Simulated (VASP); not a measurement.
# TiRh (P4/mmm) in VASP: notebook

TiRh is run at these levels: r2SCAN; tasks: single point.

Program: VASP 6.6.1. These are calculated values, not measurements. Logs are shortened: lines on timing, memory, paths and dates and some standing lists are left out, and cuts for length are marked.

**1. The cell of the first run**

The structure is tetragonal, space group P4/mmm (No. 123). Conventional cell: a = 2.801 Å, b = 2.801 Å, c = 3.469 Å, α = 90.00°, β = 90.00°, γ = 90.00°. Within 3.5 Å of Ti (site symmetry 4/mmm) lie 8 Rh at 2.63 Å and 6 Ti at 2.80 to 3.47 Å. Rh (site symmetry 4/mmm) has 8 Ti at 2.63 Å and 6 Rh at 2.80 to 3.47 Å within 3.5 Å.

**2. Single point, r2SCAN**

POSCAR

```
TiRh
1.0
    2.8015000000      0.0000000000      0.0000000000
    0.0000000000      2.8015000000      0.0000000000
    0.0000000000      0.0000000000      3.4689000000
Ti Rh
1 1
Direct
    0.5000000000      0.5000000000      0.5000000000
    0.0000000000      0.0000000000      0.0000000000
```

INCAR.step1

```
  PREC = Accurate
  ENCUT = 520
  ISMEAR = 1
  SIGMA = 0.2
  LREAL = F
  LASPH = T
  NELM = 100
  NBANDS = 20
  GGA = PE
  ALGO = Normal
  EDIFF = 1E-4
  LWAVE = T
  LCHARG = F
```

INCAR.step2

```
  PREC = Accurate
  ENCUT = 520
  EDIFF = 1E-6
  ISMEAR = 1
  SIGMA = 0.2
  LREAL = F
  LASPH = T
  NELM = 100
  ALGO = Normal
  ISIF = 2
  LWAVE = F
  LCHARG = F
  METAGGA = R2SCAN
  LMIXTAU = T
  NBANDS = 20
  ISTART = 1
```

KPOINTS

```
Automatic mesh
0
Gamma
  16 16 14
```

Potentials or basis: VASP PAW PBE potentials, release 64 (Ti_sv, Rh_pv).

Started as:

```console
> cat potpaw_PBE.64/Ti_sv/POTCAR potpaw_PBE.64/Rh_pv/POTCAR > POTCAR
> cp INCAR.step1 INCAR
> mpirun -np 1 vasp_std > vasp.out
> cp INCAR.step2 INCAR
> mpirun -np 1 vasp_std > vasp.out
```

OUTCAR:

```text
PREC = Accurate
   ENCUT = 520
   EDIFF = 1E-6
   ISMEAR = 1
   LREAL = F
   LASPH = T
   NELM = 100
   ISIF = 2
   METAGGA = R2SCAN
   ISTART = 1

 ion  position               nearest neighbor table
   1  0.500  0.500  0.500-   2 2.63   2 2.63   2 2.63   2 2.63   2 2.63   2 2.63   2 2.63   2 2.63

   2  0.000  0.000  0.000-   1 2.63   1 2.63   1 2.63   1 2.63   1 2.63   1 2.63   1 2.63   1 2.63

  LATTYP: Found a simple tetragonal cell.
 ALAT       =     2.8015000000
 C/A-ratio  =     1.2382295199

  Lattice vectors:

 A1 = (   2.8015000000,   0.0000000000,   0.0000000000)
 A2 = (   0.0000000000,   2.8015000000,   0.0000000000)
 A3 = (   0.0000000000,   0.0000000000,   3.4689000000)

Analysis of symmetry for initial positions (statically):
=====================================================================
 Subroutine PRICEL returns:
 Original cell was already a primitive cell.

 Routine SETGRP: Setting up the symmetry group for a
 simple tetragonal supercell.

 Subroutine GETGRP returns: Found 16 space group operations
 (whereof 16 operations were pure point group operations)
 out of a pool of 16 trial point group operations.

The static configuration has the point symmetry D_4h.

Analysis of symmetry for dynamics (positions and initial velocities):
=====================================================================
 Subroutine PRICEL returns:
 Original cell was already a primitive cell.

 Routine SETGRP: Setting up the symmetry group for a
 simple tetragonal supercell.

 Subroutine GETGRP returns: Found 16 space group operations
 (whereof 16 operations were pure point group operations)
 out of a pool of 16 trial point group operations.

The dynamic configuration has the point symmetry D_4h.

 Subroutine INISYM returns: Found 16 space group operations
 (whereof 16 operations are pure point group operations),
 and found     1 'primitive' translations

----------------------------------------------------------------------------------------

                                     Primitive cell

  volume of cell :      27.2253

  direct lattice vectors                    reciprocal lattice vectors
     2.801500000  0.000000000  0.000000000     0.356951633  0.000000000  0.000000000
     0.000000000  2.801500000  0.000000000     0.000000000  0.356951633  0.000000000
     0.000000000  0.000000000  3.468900000     0.000000000  0.000000000  0.288275822

  length of vectors
     2.801500000  2.801500000  3.468900000     0.356951633  0.356951633  0.288275822

  position of ions in fractional coordinates (direct lattice)
     0.500000000  0.500000000  0.500000000
     0.000000000  0.000000000  0.000000000

  ion indices of the primitive-cell ions
   primitive index   ion index
                 1           1
                 2           2

----------------------------------------------------------------------------------------

 KPOINTS: Automatic mesh

Automatic generation of k-mesh.
 Grid dimensions read from file:
 generate k-points for:   16   16   14

 Generating k-lattice:

  Cartesian coordinates                     Fractional coordinates (reciprocal lattice)
     0.022309477  0.000000000  0.000000000     0.062500000  0.000000000  0.000000000
     0.000000000  0.022309477  0.000000000     0.000000000  0.062500000  0.000000000
     0.000000000  0.000000000  0.020591130     0.000000000  0.000000000  0.071428571

  Length of vectors
     0.022309477  0.022309477  0.020591130

  Shift w.r.t. Gamma in fractional coordinates (k-lattice)
     0.000000000  0.000000000  0.000000000

 Subroutine IBZKPT returns following result:
 ===========================================

 Found    360 irreducible k-points:

 Following reciprocal coordinates:
            Coordinates               Weight
  0.000000  0.000000  0.000000      1.000000
  0.062500  0.000000  0.000000      4.000000
  0.125000  0.000000  0.000000      4.000000
  0.187500  0.000000  0.000000      4.000000
  0.250000  0.000000  0.000000      4.000000
  0.312500  0.000000  0.000000      4.000000
[... 16 lines left out ...]
  0.437500  0.125000  0.000000      8.000000
  0.500000  0.125000  0.000000      4.000000
 [... further k-points ...]
   k-points           NKPTS =    360   k-points in BZ     NKDIM =    360   number of bands    NBANDS=     20
   number of dos      NEDOS =    301   number of ions     NIONS =      2
   total plane-waves  NPLWV =  16128
   dimension x,y,z NGX =    24 NGY =   24 NGZ =   28
   dimension x,y,z NGXF=    48 NGYF=   48 NGZF=   56
   ions per type =               1   1
   NGX,Y,Z   is equivalent  to a cutoff of  14.24, 14.24, 13.42 a.u.
   NGXF,Y,Z  is equivalent  to a cutoff of  28.48, 28.48, 26.84 a.u.
 SYSTEM =  unknown system
   PREC   = accura    normal or accurate (medium, high low for compatibility)
   ISTART =      1    job   : 0-new  1-cont  2-samecut
   ICHARG =      0    charge: 1-file 2-atom 10-const
   ISPIN  =      1    spin polarized calculation?
   LNONCOLLINEAR =      F non collinear calculations
   LSORBIT =      F    spin-orbit coupling
   LASPH  =      T    aspherical Exc in radial PAW
   ENCUT  =  520.0 eV  38.22 Ry    6.18 a.u.   5.21  5.21  6.45*2*pi/ulx,y,z
   NELM   =    100;   NELMIN=  2; NELMDL=  0     # of ELM steps
   EDIFF  = 0.1E-05   stopping-criterion for ELM
   LREAL  =      F    real-space projection
   EDIFFG = 0.1E-04   stopping-criterion for IOM
   NSW    =      0    number of steps for IOM
   IBRION =     -1    ionic relax: 0-MD 1-quasi-New 2-CG
   NFREE  =      0    steps in history (QN), initial steepest desc. (CG)
   ISIF   =      2    stress and relaxation
   ISYM   =      2    0-nonsym 1-usesym 2-fastsym
   POTIM  = 0.5000    time-step for ionic-motion
   TEBEG  =    0.0;   TEEND  =   0.0 temperature during run
   PSTRESS=    0.0 pullay stress
   NELECT =      27.0000    total number of electrons
   NUPDOWN=      -1.0000    fix difference up-down
   EMIN   =  10.00;   EMAX   =-10.00  energy-range for DOS
   EFERMI =   0.00;   METHOD = LEGACY
   ISMEAR =     1;   SIGMA  =   0.20  broadening in eV -4-tet -1-fermi 0-gaus
   EFERMI_NEDOS =   21; number of points for ismear=-14 and -15
   IALGO  =     38    algorithm
   IMIX   =      4    mixing-type and parameters
     AMIX     =   0.40;   BMIX     =  1.00
     AMIX_MAG =   1.60;   BMIX_MAG =  1.00
  volume/ion in A,a.u.               =      13.61        91.86
  Fermi-wavevector in a.u.,A,eV,Ry     =   1.632570  3.085109 36.263389  2.665284
  Thomas-Fermi vector in A             =   2.724519
   LORBIT       =      0    0 simple, 1 ext, 2 COOP (PROOUT), +10 PAW based schemes
   METAGGA = R2SCAN    functional components
   LHFCALC =     F    Hartree Fock is set to
   AEXX    =    0.0000 exact exchange contribution
   IVDW    =     0    specifies the selected vdW correction
   LEPSILON=     F    determine dielectric tensor
   LRPA    =     F    only Hartree local field effects (RPA)
 non-spin polarized calculation
 Methfessel and Paxton  Order N= 1 SIGMA  =   0.20
  energy-cutoff  :      520.00
  volume of cell :       27.23
 maximum number of plane-waves:       749
 NGX is ok and might be reduce to    24
   NGX = 11   NGY = 11   NGZ = 13

 number of electron      26.9999995 magnetization

 Free energy of the ion-electron system (eV)
  ---------------------------------------------------
  ext. energy  EPLUGINS =         0.00000000
  ---------------------------------------------------
  free energy    TOTEN  =       -38.51124405 eV

  energy without entropy =      -38.51240829  energy(sigma->0) =      -38.51163213

 E-fermi :  11.8727     XC(G=0): -14.5499

 val. band max:       11.8625496763   @ k =   0.4375   0.0000   0.2857
 cond. band min:      11.8753214971   @ k =   0.3125   0.0625   0.0000
 fundamental gap:      0.0127718208
 Fermi energy:        11.8726611213

 k-point     1 :       0.0000    0.0000    0.0000
  band No.  band energies     occupation
      1     -47.6362      2.00000
      2     -36.3852      2.00000
      3     -36.2021      2.00000
      4     -36.2021      2.00000
      5     -22.7903      2.00000
      6     -22.5857      2.00000
[... 12 lines left out ...]
     19      17.6229      0.00000
     20      24.3971      0.00000

 k-point     2 :       0.0625    0.0000    0.0000
  band No.  band energies     occupation
      1     -47.6339      2.00000
      2     -36.3837      2.00000
      3     -36.2130      2.00000
      4     -36.2011      2.00000
      5     -22.7894      2.00000
      6     -22.6072      2.00000
[... 12 lines left out ...]
     19      18.1553      0.00000
     20      23.9751      0.00000

 k-point     3 :       0.1250    0.0000    0.0000
  band No.  band energies     occupation
      1     -47.6272      2.00000
      2     -36.3796      2.00000
      3     -36.2439      2.00000
      4     -36.1980      2.00000
      5     -22.7870      2.00000
      6     -22.6683      2.00000
[... 12 lines left out ...]
     19      19.2569      0.00000
     20      22.9232      0.00000

 k-point     4 :       0.1875    0.0000    0.0000
  band No.  band energies     occupation
      1     -47.6172      2.00000
      2     -36.3733      2.00000
      3     -36.2899      2.00000
      4     -36.1935      2.00000
      5     -22.7833      2.00000
      6     -22.7589      2.00000
[... 12 lines left out ...]
     19      20.5590      0.00000
     20      21.5914      0.00000

 k-point     5 :       0.2500    0.0000    0.0000
  band No.  band energies     occupation
      1     -47.6053      2.00000
      2     -36.3659      2.00000
      3     -36.3438      2.00000
      4     -36.1882      2.00000
      5     -22.8645      2.00000
      6     -22.7789      2.00000
[... 12 lines left out ...]
     19      20.2136      0.00000
     20      21.9617      0.00000
[... 353 lines left out ...]
      6     -22.7666      2.00000
[... 12 lines left out ...]
     19      19.3699      0.00000
     20      23.6759      0.00000

 k-point    22 :       0.3750    0.1250    0.0000
  band No.  band energies     occupation
      1     -47.5735      2.00000
      2     -36.4397      2.00000
      3     -36.3475      2.00000
      4     -36.2214      2.00000
      5     -23.0426      2.00000
      6     -22.7618      2.00000
[... 12 lines left out ...]
     19      18.1554      0.00000
     20      25.0535      0.00000

 k-point    23 :       0.4375    0.1250    0.0000
  band No.  band energies     occupation
      1     -47.5667      2.00000
      2     -36.4698      2.00000
      3     -36.3434      2.00000
      4     -36.2186      2.00000
      5     -23.0995      2.00000
      6     -22.7586      2.00000
[... 12 lines left out ...]
     19      17.2806      0.00000
     20      26.4093      0.00000

 k-point    24 :       0.5000    0.1250    0.0000
  band No.  band energies     occupation
      1     -47.5643      2.00000
      2     -36.4804      2.00000
      3     -36.3420      2.00000
      4     -36.2176      2.00000
      5     -23.1193      2.00000
      6     -22.7575      2.00000
[... 12 lines left out ...]
     19      16.9515      0.00000
     20      27.2866      0.00000

 [... further k-points ...]

------------------------ aborting loop because EDIFF is reached ----------------------------------------

  FORCE on cell =-STRESS in cart. coord.  units (eV):
  Direction    XX          YY          ZZ          XY          YZ          ZX
  --------------------------------------------------------------------------------------
  -------------------------------------------------------------------------------------
  Total        4.0044323      4.0044323      2.2931461      0.0000000      0.0000000      0.0000000
  in kB      235.6560039    235.6560039    134.9488780      0.0000000      0.0000000      0.0000000
  external PRESSURE =     202.0869620 kB  Pullay stress =       0.0000000 kB

 VOLUME and BASIS-vectors are now :
 -----------------------------------------------------------------------------
  energy-cutoff  :      520.00
  volume of cell :       27.23
      direct lattice vectors                 reciprocal lattice vectors
     2.801500000  0.000000000  0.000000000     0.356951633  0.000000000  0.000000000
     0.000000000  2.801500000  0.000000000     0.000000000  0.356951633  0.000000000
     0.000000000  0.000000000  3.468900000     0.000000000  0.000000000  0.288275822

 POSITION                                       TOTAL-FORCE (eV/Angst)
 -----------------------------------------------------------------------------------
      1.40075      1.40075      1.73445         0.000000      0.000000      0.000000
      0.00000      0.00000      0.00000         0.000000      0.000000      0.000000
 -----------------------------------------------------------------------------------
    total drift:                                0.000000      0.000000     -0.000000

  FREE ENERGIE OF THE ION-ELECTRON SYSTEM (eV)
  ---------------------------------------------------
  free  energy   TOTEN  =       -38.5112440503 eV

  energy  without entropy=      -38.5124082867  energy(sigma->0) =      -38.51163213
```

Wall time 6.9 min (1 thread of Intel Xeon 6975P-C (Granite Rapids), shared host); peak memory 0.31 GiB.

Results:

```yaml
Free_energy: -38.5112 eV
Pressure: 20.2 GPa
Band_gap_on_the_k_mesh: zero (an odd number of electrons rules out a gap without spin polarisation)
```

Levels at points of the mesh, in eV from the Fermi level:
```csv
k point,band 10,band 11,band 12,band 13,band 14,band 15,band 16,band 17
"(0.00, 0.00, 0.00)",-5.62,-2.57,-2.57,-1.24,0.09,1.78,3.30,3.41
"(0.50, 0.00, 0.00)",-3.74,-3.05,-2.42,-1.62,-0.78,-0.56,1.16,2.15
"(0.50, 0.50, 0.00)",-5.04,-5.04,0.38,1.57,2.54,2.54,3.18,3.53
"(0.00, 0.00, 0.50)",-4.29,-2.09,-2.09,-1.43,-1.12,-0.95,1.50,1.50
"(0.50, 0.00, 0.50)",-3.21,-2.94,-2.04,0.61,0.75,0.77,0.95,3.12
"(0.50, 0.50, 0.50)",-4.17,-2.51,-1.43,-1.43,-1.18,0.40,2.70,3.93
```

Caveat: the stress differs along the axes, from 13 to 24 GPa; the PAW data sets were made with another functional, which shifts forces and pressure a little.

**3. Single point, r2SCAN**

POSCAR

```
TiRh
1.0
    2.8752000000      0.0000000000      0.0000000000
    0.0000000000      2.8752000000      0.0000000000
    0.0000000000      0.0000000000      3.2997000000
Ti Rh
1 1
Direct
    0.5000000000      0.5000000000      0.5000000000
    0.0000000000      0.0000000000      0.0000000000
```

INCAR.step1

```
SYSTEM = TiRh
  ALGO = Normal
  EDIFF = 1E-4
  ENCUT = 520
  GGA = PE
  ISMEAR = 1
  LASPH = .True.
  LCHARG = .False.
  LREAL = .False.
  LWAVE = .True.
  NBANDS = 20
  NELM = 60
  PREC = Accurate
  SIGMA = 0.2
```

INCAR.step2

```
SYSTEM = TiRh
  ALGO = Normal
  EDIFF = 1E-7
  ENCUT = 520
  ISIF = 2
  ISMEAR = 1
  ISTART = 1
  LASPH = .True.
  LCHARG = .False.
  LMIXTAU = .True.
  LREAL = .False.
  LWAVE = .False.
  METAGGA = R2SCAN
  NBANDS = 20
  NELM = 60
  PREC = Accurate
  SIGMA = 0.2
```

KPOINTS

```
k-points
0
Gamma
  16 16 14
  0 0 0
```

Potentials or basis: VASP PAW PBE potentials, release 64 (Ti_sv, Rh_pv).

Started as:

```console
> cat potpaw_PBE.64/Ti_sv/POTCAR potpaw_PBE.64/Rh_pv/POTCAR > POTCAR
> cp INCAR.step1 INCAR
> mpirun -np 1 vasp_std > vasp.out
> cp INCAR.step2 INCAR
> mpirun -np 1 vasp_std > vasp.out
```

It took 5.4 min on 1 thread of Intel Xeon 6975P-C (Granite Rapids), shared host; peak memory 0.32 GiB.

It converged, with:

```
Free energy            : -38.5554 eV
Pressure               : 19.6 GPa
Band gap on the k mesh : zero (an odd number of electrons rules out a gap without spin polarisation)
```

Stress tensor (GPa, compression positive):
```
19.47  0.00  0.00
 0.00 19.47  0.00
 0.00  0.00 19.88
```

Levels at points of the mesh, in eV from the Fermi level:
```csv
k point,band 9,band 10,band 11,band 12,band 13,band 14,band 15,band 16,band 17,band 18
"(0.00, 0.00, 0.00)",-6.19,-5.98,-2.88,-2.88,-1.96,0.30,1.56,3.01,3.11,3.11
"(0.50, 0.00, 0.00)",-4.47,-3.70,-3.51,-2.86,-1.99,-1.09,-0.37,0.78,1.70,1.84
"(0.50, 0.50, 0.00)",-5.81,-5.01,-5.01,-0.28,1.02,1.74,1.74,2.53,3.35,3.35
"(0.00, 0.00, 0.50)",-4.95,-4.29,-2.60,-2.60,-1.55,-1.55,-0.66,1.00,1.00,2.34
"(0.50, 0.00, 0.50)",-5.88,-3.80,-3.60,-1.69,0.33,0.54,0.62,0.83,3.00,3.08
"(0.50, 0.50, 0.50)",-4.49,-4.49,-2.46,-1.78,-1.78,-1.20,-0.25,2.68,3.43,10.04
```

Caveat: the cell stands under pressure; the PAW data sets were made with another functional, which shifts forces and pressure a little.

**4. Single point, r2SCAN**

This run uses another cell than the first one, of 13.94 Å³/atom.

POSCAR

```
TiRh
1.0
    2.8015000000      0.0000000000      0.0000000000
    0.0000000000      2.8015000000      0.0000000000
    0.0000000000      0.0000000000      3.5535000000
Ti Rh
1 1
Direct
    0.5000000000      0.5000000000      0.5000000000
    0.0000000000      0.0000000000      0.0000000000
```

INCAR.step1

```
PREC = Accurate
ENCUT = 520
ISMEAR = 1
SIGMA = 0.2
LREAL = False
LASPH = True
NELM = 80
NBANDS = 20
GGA = PE
ALGO = Normal
EDIFF = 1E-4
LWAVE = True
LCHARG = False
```

INCAR.step2

```
PREC = Accurate
ENCUT = 520
EDIFF = 1E-6
ISMEAR = 1
SIGMA = 0.2
LREAL = False
LASPH = True
NELM = 80
ALGO = Normal
ISIF = 2
LWAVE = False
LCHARG = False
METAGGA = R2SCAN
LMIXTAU = True
NBANDS = 20
ISTART = 1
```

KPOINTS

```
regular mesh
0
Gamma
  16 16 14
```

Started as:

```console
> cat potpaw_PBE.64/Ti_sv/POTCAR potpaw_PBE.64/Rh_pv/POTCAR > POTCAR
> cp INCAR.step1 INCAR
> mpirun -np 1 vasp_std > vasp.out
> cp INCAR.step2 INCAR
> mpirun -np 1 vasp_std > vasp.out
```

It took 4.2 min on 1 thread of Intel Xeon 6975P-C (Granite Rapids), shared host; peak memory 0.32 GiB.

It converged, with:

```yaml
Free_energy: -38.5485 eV
Pressure: 13.3 GPa
Band_gap_on_the_k_mesh: zero (an odd number of electrons rules out a gap without spin polarisation)
```

Stress tensor (GPa, compression positive):
```
17.88  0.00  0.00
 0.00 17.88  0.00
 0.00  0.00  4.25
```

Levels at points of the mesh, in eV from the Fermi level:
```tsv
k point	band 9	band 10	band 11	band 12	band 13	band 14	band 15	band 16	band 17	band 18
(0.00, 0.00, 0.00)	-5.70	-5.34	-2.39	-2.39	-1.00	0.03	1.75	3.29	3.38	3.38
(0.50, 0.00, 0.00)	-3.89	-3.66	-2.88	-2.22	-1.47	-0.63	-0.59	1.26	2.20	2.58
(0.50, 0.50, 0.00)	-5.31	-4.88	-4.88	0.55	1.63	2.69	2.69	3.24	3.44	3.44
(0.00, 0.00, 0.50)	-4.60	-4.26	-1.89	-1.89	-1.33	-1.26	-0.76	1.61	1.61	1.99
(0.50, 0.00, 0.50)	-5.33	-2.93	-2.64	-2.09	0.54	0.75	0.78	1.09	3.02	3.38
(0.50, 0.50, 0.50)	-3.99	-3.99	-2.45	-1.29	-1.29	-1.15	0.56	2.63	3.96	10.07
```

Caveat: the stress differs along the axes, from 4 to 18 GPa; the PAW data sets were made with another functional, which shifts forces and pressure a little.

**5. Summary**

| cell | gap on the mesh (eV) | pressure (GPa) |
| --- | --- | --- |
| a = 2.801, b = 2.801, c = 3.469 Å, 2 atoms | none | 20.2 |
| a = 2.875, b = 2.875, c = 3.300 Å, 2 atoms | none | 19.6 |
| a = 2.801, b = 2.801, c = 3.554 Å, 2 atoms | none | 13.3 |

Alike in all rows: task single point; level r2SCAN; potentials or basis VASP PAW PBE potentials, release 64 (Ti_sv, Rh_pv); no spin polarisation; k mesh 16 × 16 × 14; cutoff (eV) 520; smearing methfessel-paxton 0.2 eV.

Caveats: the PAW data sets were made with another functional, which shifts forces and pressure a little; the stress differs along the axes, from 13 to 24 GPa (at least some runs); the cell stands under pressure (at least some runs); the stress differs along the axes, from 4 to 18 GPa (at least some runs).

Total energies depend on the potentials used, so only differences within one code and one set of settings carry meaning.
